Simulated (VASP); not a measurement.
# Moments of SrMn2As2 at several levels of theory, part 2 of 2

Aim: the magnetic moments of SrMn2As2 at several levels of theory. The starting structure is a computed structure from the Materials Project. The reference starts from antiferromagnetic moments, in one pattern that fits into this cell.

VASP 6.6.1.

Results so far: PBEsol 3.42 μB on Mn; LDA 3.16 μB on Mn; PBE 3.46 μB on Mn.

## (5) Run with r2SCAN

Level of this step: r2SCAN, spin-polarised from an antiferromagnetic start; plane waves and PAW (Sr_sv, As, Mn_pv) (VASP).

r2SCAN adds the kinetic-energy density, costs more than a GGA and is run with LASPH.

INCAR reads:

```
SYSTEM = SrMn2As2
PREC = Accurate
ENCUT = 400
EDIFF = 1E-06
NELM = 150
ISMEAR = 1
SIGMA = 0.1
LREAL = .FALSE.
ALGO = Normal
METAGGA = R2SCAN
LASPH = .TRUE.
NBANDS = 31
ISPIN = 2
MAGMOM = 0 0 0 4 -4
LMAXMIX = 4
LORBIT = 11
LWAVE = .FALSE.
LCHARG = .FALSE.
KPAR = 4
```

POSCAR reads:

```
SrMn2As2
1.0
    4.0763099881      0.0000000000      0.0000000000
   -2.0381549941      3.5301880034      0.0000000000
    0.0000000000      0.0000000000      7.3514670000
Sr As Mn
1 2 2
Direct
    0.0000000000      0.0000000000      0.0000000000
    0.3333333333      0.6666666667      0.2820430000
    0.6666666667      0.3333333333      0.7179570000
    0.3333333333      0.6666666667      0.6123170000
    0.6666666667      0.3333333333      0.3876830000
```

KPOINTS reads:

```
Automatic mesh
0
Gamma
8 8 4
0 0 0
```

PAW data sets: Sr_sv, As and Mn_pv (PBE family, release 64).

On the command line:

```
mpirun -np 4 vasp_std
```

Log:

```text
[banner, memory and clock lines left out]
running    4 mpi-ranks, on    1 nodes
[...]
[... a notice as in an earlier step ...]

 LDA part: xc-table for (None), standard interpolation
 POSCAR, INCAR and KPOINTS ok, starting setup
[...]
entering main loop
       N       E                     dE             d eps       ncg     rms          rms(c)
DAV:   1     0.352762808596E+03    0.35276E+03   -0.22148E+04  4788   0.131E+03
DAV:   2    -0.612744217020E+02   -0.41404E+03   -0.39695E+03  4533   0.388E+02
DAV:   3    -0.895565089605E+02   -0.28282E+02   -0.27513E+02  5565   0.105E+02
DAV:   4    -0.907700310572E+02   -0.12135E+01   -0.12027E+01  7097   0.176E+01
[...]
DAV:  18    -0.784736022648E+02    0.22668E-05   -0.16212E-07  2765   0.309E-03    0.138E-03
DAV:  19    -0.784736041037E+02   -0.18389E-05   -0.55715E-08  2611   0.221E-03    0.675E-04
DAV:  20    -0.784736041813E+02   -0.77602E-07   -0.22853E-08  2562   0.109E-03
   1 F= -.78473604E+02 E0= -.78473554E+02  d E =-.151903E-03  mag=     0.0000
```

Wall time 3.7 min (4 MPI ranks of AMD EPYC 7R43, shared host); peak memory 1.1 GiB; 15 min of CPU time.

OUTCAR, selected parts (step 5):

```text
  Total        5.4803084      5.4803084      2.2376452     -0.0000000      0.0000000     -0.0000000
  in kB       82.9997016     82.9997016     33.8893122     -0.0000000      0.0000000     -0.0000000
  external PRESSURE =      66.6295718 kB  Pullay stress =       0.0000000 kB

 POSITION                                       TOTAL-FORCE (eV/Angst)
 -----------------------------------------------------------------------------------
      0.00000      0.00000      0.00000        -0.000000      0.000000      0.000000
     -0.00000      2.35346      2.07343        -0.000000      0.000000     -0.853062
      2.03815      1.17673      5.27804        -0.000000      0.000000      0.853062
     -0.00000      2.35346      4.50143        -0.000000      0.000000      0.043061
      2.03815      1.17673      2.85004         0.000000      0.000000     -0.043061
 -----------------------------------------------------------------------------------
    total drift:                               -0.000000      0.000000      0.000000

  FREE ENERGIE OF THE ION-ELECTRON SYSTEM (eV)
  ---------------------------------------------------
  free  energy   TOTEN  =       -78.4736041813 eV

  energy  without entropy=      -78.4734522786  energy(sigma->0) =      -78.47355355

 magnetization (x)
# of ion       s       p       d       tot
------------------------------------------
    1        0.000   0.000   0.000   0.000
    2       -0.001   0.022  -0.010   0.011
    3        0.001  -0.022   0.010  -0.011
    4        0.050   0.070   3.823   3.942
    5       -0.050  -0.070  -3.823  -3.942
--------------------------------------------------
tot          0.000   0.000   0.000   0.000

[... 2 parts as in an earlier step ...]

[... 1 further part left out ...]
[key lines of the parts left out:]
E-fermi :   5.5139
```

r2SCAN: the moments inside the Mn spheres have a mean size of 3.94 μB, and the cell carries 0.00 μB, with no gap.

## (6) Run with PBEsol + spin-orbit coupling

Spin-orbit coupling is switched on in this step. This run uses a 6×6×4 mesh.

INCAR, as its differences from that of step 5:

```diff
@@ -9,7 +9,11 @@
 ALGO = Normal
-METAGGA = R2SCAN
+GGA = PS
+LNONCOLLINEAR = .TRUE.
+MAGMOM = 0 0 0 0 0 0 0 0 0 0 0 4 0 0 -4
+NBANDS = 58
+GGA_COMPAT = .FALSE.
 LASPH = .TRUE.
-NBANDS = 31
-ISPIN = 2
-MAGMOM = 0 0 0 4 -4
+LSORBIT = .TRUE.
+LORBMOM = .TRUE.
+ISYM = -1
 LMAXMIX = 4
```

POSCAR is that of step 5.

KPOINTS reads:

```
Automatic mesh
0
Gamma
6 6 4
0 0 0
```

On the command line:

```
mpirun -np 4 vasp_ncl
```

Log:

```text
[banner, memory and clock lines left out]
running    4 mpi-ranks, on    1 nodes
[...]
[... a notice as in an earlier step ...]

 LDA part: xc-table for (Slater+PW92), standard interpolation
 POSCAR, INCAR and KPOINTS ok, starting setup
[...]
entering main loop
       N       E                     dE             d eps       ncg     rms          rms(c)
DAV:   1     0.429670701016E+03    0.42967E+03   -0.21137E+04 19008   0.135E+03
DAV:   2     0.576138160951E+01   -0.42391E+03   -0.40898E+03 17566   0.407E+02
DAV:   3    -0.358378053493E+02   -0.41599E+02   -0.40269E+02 24028   0.124E+02
DAV:   4    -0.377354836190E+02   -0.18977E+01   -0.18772E+01 21808   0.222E+01
[...]
DAV:  68    -0.340921371110E+02    0.31826E-05   -0.11969E-05 14458   0.227E-02    0.580E-03
DAV:  69    -0.340921356437E+02    0.14674E-05   -0.31610E-06 14386   0.116E-02    0.550E-03
DAV:  70    -0.340921358669E+02   -0.22319E-06   -0.27209E-07  8460   0.359E-03
   1 F= -.34092136E+02 E0= -.34093361E+02  d E =0.367528E-02  mag=    -0.0005    -0.0003     0.0014
```

The job ended after 23 min (4 MPI ranks; peak memory 3.9 GiB; 1.5 h of CPU time).

Parts of OUTCAR (step 6):

```text
  Total        0.7657182      0.7707534     -2.3143165      0.0012522      0.0021353     -0.0010432
  in kB       11.5968618     11.6731206    -35.0505053      0.0189641      0.0323398     -0.0157987
  external PRESSURE =      -3.9268410 kB  Pullay stress =       0.0000000 kB

 POSITION                                       TOTAL-FORCE (eV/Angst)
 -----------------------------------------------------------------------------------
      0.00000      0.00000      0.00000        -0.001045     -0.000611      0.001356
     -0.00000      2.35346      2.07343        -0.001011     -0.000794     -0.012971
      2.03815      1.17673      5.27804        -0.001299     -0.000523      0.014908
     -0.00000      2.35346      4.50143         0.001159      0.001860     -0.380160
      2.03815      1.17673      2.85004         0.002195      0.000069      0.376867
 -----------------------------------------------------------------------------------
    total drift:                                0.005152      0.003024     -0.003285

  FREE ENERGIE OF THE ION-ELECTRON SYSTEM (eV)
  ---------------------------------------------------
  free  energy   TOTEN  =       -34.0921358669 eV

  energy  without entropy=      -34.0958111488  energy(sigma->0) =      -34.09336096

 magnetization (x)
# of ion       s       p       d       tot
------------------------------------------
    1       -0.000  -0.000  -0.000  -0.000
    2       -0.000  -0.000   0.000  -0.000
    3       -0.000  -0.000   0.000  -0.000
    4        0.000   0.000   0.001   0.001
    5        0.000   0.000  -0.001  -0.001
--------------------------------------------------
tot          0.000  -0.000  -0.000  -0.000

 magnetization (y)
# of ion       s       p       d       tot
------------------------------------------
    1       -0.000  -0.000  -0.000  -0.000
    2       -0.000  -0.000   0.000  -0.000
    3       -0.000  -0.000   0.000  -0.000
    4        0.000   0.000   0.000   0.000
    5        0.000   0.000  -0.000  -0.000
--------------------------------------------------
tot          0.000  -0.000  -0.000  -0.000

 magnetization (z)
# of ion       s       p       d       tot
------------------------------------------
    1        0.000   0.000   0.000   0.000
    2        0.000   0.025  -0.010   0.015
    3       -0.000  -0.025   0.010  -0.016
    4        0.040   0.055   3.335   3.430
    5       -0.040  -0.055  -3.336  -3.431
--------------------------------------------------
tot         -0.000  -0.001  -0.001  -0.002

[... 1 part as in an earlier step ...]

[... 2 further parts left out ...]
[key lines of the parts left out:]
E-fermi :   5.0571
```

PBEsol + spin-orbit coupling: the moments inside the Mn spheres have a mean size of 3.43 μB, and the cell carries 0.00 μB, with no gap.

## (7) Run with HSE06

HSE06 mixes in a quarter of exact exchange at short range, at far higher cost; in semiconductors this cures much of the gap error, while metals seldom gain. This run uses a 5×5×3 mesh. Its starting orbitals come from a semilocal run on the same mesh, not shown.

INCAR reads:

```
SYSTEM = SrMn2As2
PREC = Accurate
ENCUT = 400
EDIFF = 1E-06
NELM = 150
ISMEAR = 1
SIGMA = 0.1
LREAL = .FALSE.
ALGO = Normal
LHFCALC = .TRUE.
AEXX = 0.25
GGA = PE
HFSCREEN = 0.2
LASPH = .TRUE.
NBANDS = 31
ISPIN = 2
MAGMOM = 0 0 0 4 -4
LMAXMIX = 4
PRECFOCK = Fast
LORBIT = 11
LWAVE = .FALSE.
LCHARG = .FALSE.
KPAR = 4
```

POSCAR is that of step 6.

KPOINTS reads:

```
Automatic mesh
0
Gamma
5 5 3
0 0 0
```

On the command line:

```
mpirun -np 4 vasp_std
```

Log:

```text
[banner, memory and clock lines left out]
running    4 mpi-ranks, on    1 nodes
[...]
LDA part: xc-table for (Slater+PW92), standard interpolation
 found WAVECAR, reading the header
 POSCAR, INCAR and KPOINTS ok, starting setup
[...]
reading WAVECAR
 the WAVECAR file was read successfully
 initial charge from wavefunction
 entering main loop
       N       E                     dE             d eps       ncg     rms          rms(c)
DAV:   1    -0.425151689049E+02   -0.42515E+02   -0.26517E+00  1818   0.188E+01    0.781E+00
DAV:   2    -0.430489235325E+02   -0.53375E+00   -0.12020E+00  1869   0.928E+00    0.553E+00
DAV:   3    -0.431070624386E+02   -0.58139E-01   -0.27084E-01  1789   0.305E+00    0.348E+00
DAV:   4    -0.431053437386E+02    0.17187E-02   -0.33651E-02  1883   0.105E+00    0.205E+00
[...]
DAV:   9    -0.431051873806E+02    0.11129E-04   -0.16538E-05  1893   0.223E-02    0.129E-01
DAV:  10    -0.431051849915E+02    0.23891E-05   -0.39894E-06  1636   0.116E-02    0.745E-02
DAV:  11    -0.431051843420E+02    0.64947E-06   -0.12123E-06  1251   0.815E-03
   1 F= -.43105184E+02 E0= -.43105244E+02  d E =0.179448E-03  mag=     0.0000
```

It took 27 min on 4 MPI ranks; peak memory 1.3 GiB.

From OUTCAR (step 7):

```text
 POSITION                                       TOTAL-FORCE (eV/Angst)
 -----------------------------------------------------------------------------------
      0.00000      0.00000      0.00000        -0.000000      0.000000     -0.000000
     -0.00000      2.35346      2.07343        -0.000000     -0.000000     -1.442036
      2.03815      1.17673      5.27804        -0.000000      0.000000      1.442036
     -0.00000      2.35346      4.50143         0.000000     -0.000000      0.302965
      2.03815      1.17673      2.85004        -0.000000      0.000000     -0.302965
 -----------------------------------------------------------------------------------
    total drift:                               -0.000003      0.000001     -0.000000

  FREE ENERGIE OF THE ION-ELECTRON SYSTEM (eV)
  ---------------------------------------------------
  free  energy   TOTEN  =       -43.1051843420 eV

  energy  without entropy=      -43.1053637895  energy(sigma->0) =      -43.10524416

 magnetization (x)
# of ion       s       p       d       tot
------------------------------------------
    1        0.000   0.000   0.000   0.000
    2        0.001   0.014  -0.009   0.006
    3       -0.001  -0.014   0.009  -0.006
    4        0.049   0.070   4.083   4.202
    5       -0.049  -0.070  -4.083  -4.202
--------------------------------------------------
tot          0.000   0.000  -0.000  -0.000

[... 1 part as in an earlier step ...]

[... 2 further parts left out ...]
[key lines of the parts left out:]
E-fermi :   5.3933
```

HSE06: the moments inside the Mn spheres have a mean size of 4.20 μB, and the cell carries 0.00 μB, with a gap of 0.49 eV on the mesh.

## (8) Run with PBEsol from a ferromagnetic start

INCAR reads:

```
SYSTEM = SrMn2As2
PREC = Accurate
ENCUT = 400
EDIFF = 1E-06
NELM = 150
ISMEAR = 1
SIGMA = 0.1
LREAL = .FALSE.
ALGO = Normal
GGA = PS
NBANDS = 31
ISPIN = 2
MAGMOM = 0 0 0 4 4
LMAXMIX = 4
LORBIT = 11
LWAVE = .FALSE.
LCHARG = .FALSE.
KPAR = 4
```

POSCAR is that of step 7.

KPOINTS reads:

```
Automatic mesh
0
Gamma
8 8 4
0 0 0
```

On the command line:

```
mpirun -np 4 vasp_std
```

Log:

```text
[... set-up lines as in an earlier step ...]
 entering main loop
       N       E                     dE             d eps       ncg     rms          rms(c)
DAV:   1     0.388096477599E+03    0.38810E+03   -0.21506E+04  4796   0.126E+03
DAV:   2    -0.985411123603E+01   -0.39795E+03   -0.38253E+03  4554   0.374E+02
DAV:   3    -0.359533524434E+02   -0.26099E+02   -0.25511E+02  5341   0.987E+01
DAV:   4    -0.369825471242E+02   -0.10292E+01   -0.10221E+01  7031   0.164E+01
[...]
DAV:  14    -0.334217748796E+02    0.34809E-04   -0.38023E-04  5772   0.116E-01    0.515E-02
DAV:  15    -0.334218076687E+02   -0.32789E-04   -0.11292E-04  5871   0.557E-02    0.242E-02
DAV:  16    -0.334218081839E+02   -0.51515E-06   -0.96909E-06  5010   0.175E-02
   1 F= -.33421808E+02 E0= -.33422793E+02  d E =0.295387E-02  mag=     5.4874
```

Run time: 48 s. Hardware: 4 MPI ranks; peak memory 1.1 GiB.

From OUTCAR (step 8):

```text
  Total       -3.2242517     -3.2242517     -3.2016472      0.0000000     -0.0000000      0.0000000
  in kB      -48.8315453    -48.8315453    -48.4891988      0.0000000     -0.0000000      0.0000000
  external PRESSURE =     -48.7174298 kB  Pullay stress =       0.0000000 kB

 POSITION                                       TOTAL-FORCE (eV/Angst)
 -----------------------------------------------------------------------------------
      0.00000      0.00000      0.00000         0.000000      0.000000      0.000000
     -0.00000      2.35346      2.07343        -0.000000     -0.000000      0.356534
      2.03815      1.17673      5.27804         0.000000      0.000000     -0.356534
     -0.00000      2.35346      4.50143         0.000000      0.000000     -0.122623
      2.03815      1.17673      2.85004        -0.000000     -0.000000      0.122623
 -----------------------------------------------------------------------------------
    total drift:                               -0.000000      0.000000      0.000000

  FREE ENERGIE OF THE ION-ELECTRON SYSTEM (eV)
  ---------------------------------------------------
  free  energy   TOTEN  =       -33.4218081839 eV

  energy  without entropy=      -33.4247620502  energy(sigma->0) =      -33.42279281

 magnetization (x)
# of ion       s       p       d       tot
------------------------------------------
    1       -0.002  -0.002   0.003  -0.001
    2       -0.003  -0.116   0.010  -0.109
    3       -0.003  -0.116   0.010  -0.109
    4        0.027   0.023   2.686   2.735
    5        0.027   0.023   2.686   2.735
--------------------------------------------------
tot          0.046  -0.189   5.393   5.251

[... 2 parts as in an earlier step ...]

[... 1 further part left out ...]
[key lines of the parts left out:]
E-fermi :   4.8021
```

PBEsol from a ferromagnetic start: the moments inside the Mn spheres have a mean size of 2.73 μB, and the cell carries 5.49 μB, with no gap. Against the antiferromagnetic start the energy is +104.2 meV an atom.

## (9) Comparison

```csv
run,mean size of the moment on Mn (μB),cell (μB),gap on the mesh (eV),core minutes
PBEsol,3.42,0.0,none,3.13
LDA,3.16,0.0,none,3.13
PBE,3.46,0.0,none,3.33
r2SCAN,3.94,0.0,none,14.7
PBEsol + spin-orbit coupling,3.43,0.0,none,91.8
HSE06,4.2,0.0,0.49,110.0
PBEsol from a ferromagnetic start,2.73,5.49,none,3.2
```

Core minutes are wall time times ranks of the run shown, on a shared host.

## (10) What came out

| Quantity | Value |
| --- | --- |
| mean size of the moment on Mn, PBEsol | 3.42 μB |
| mean size of the moment on Mn, LDA | 3.16 μB |
| mean size of the moment on Mn, PBE | 3.46 μB |
| mean size of the moment on Mn, r2SCAN | 3.94 μB |
| mean size of the moment on Mn, PBEsol + spin-orbit coupling | 3.43 μB |
| mean size of the moment on Mn, HSE06 | 4.20 μB |
| mean size of the moment on Mn, PBEsol from a ferromagnetic start | 2.73 μB |

**Reading.** From the same magnetic start, the Mn moment of SrMn2As2 lies between 3.16 μB (LDA) and 4.20 μB (HSE06). With PBEsol the antiferromagnetic start ends lower, by 104.2 meV an atom. LASPH is on in some of these runs and off in others, which adds a little to the differences. Not all runs use one mesh, which bears on small differences. Orbital moments aren't included. Experiment finds antiferromagnetic order in this phase at low temperature (arxiv:1605.02004), which need not be an order tried here. Moments are counted inside the PAW spheres, so the part between the atoms is missing from them. The magnetic order was set by hand and not searched for; longer or canted orders weren't tried. The orders are compared on one fixed geometry, and relaxing each could change the distance or its sign. Further runs on this material are not shown.

[Lines on the potential files, build, host, timing and source positions are cut from VASP's logs without a mark.]

[Logs are printed without paths, hosts, clocks, repeated set-up lines and the standing remarks that a program may print on its own settings, such as how far it seeks lower states.]

[Hosts, paths, dates, database ids (printed as entryN), source tags and the programs' standing remarks are cut or masked in the printed files.]
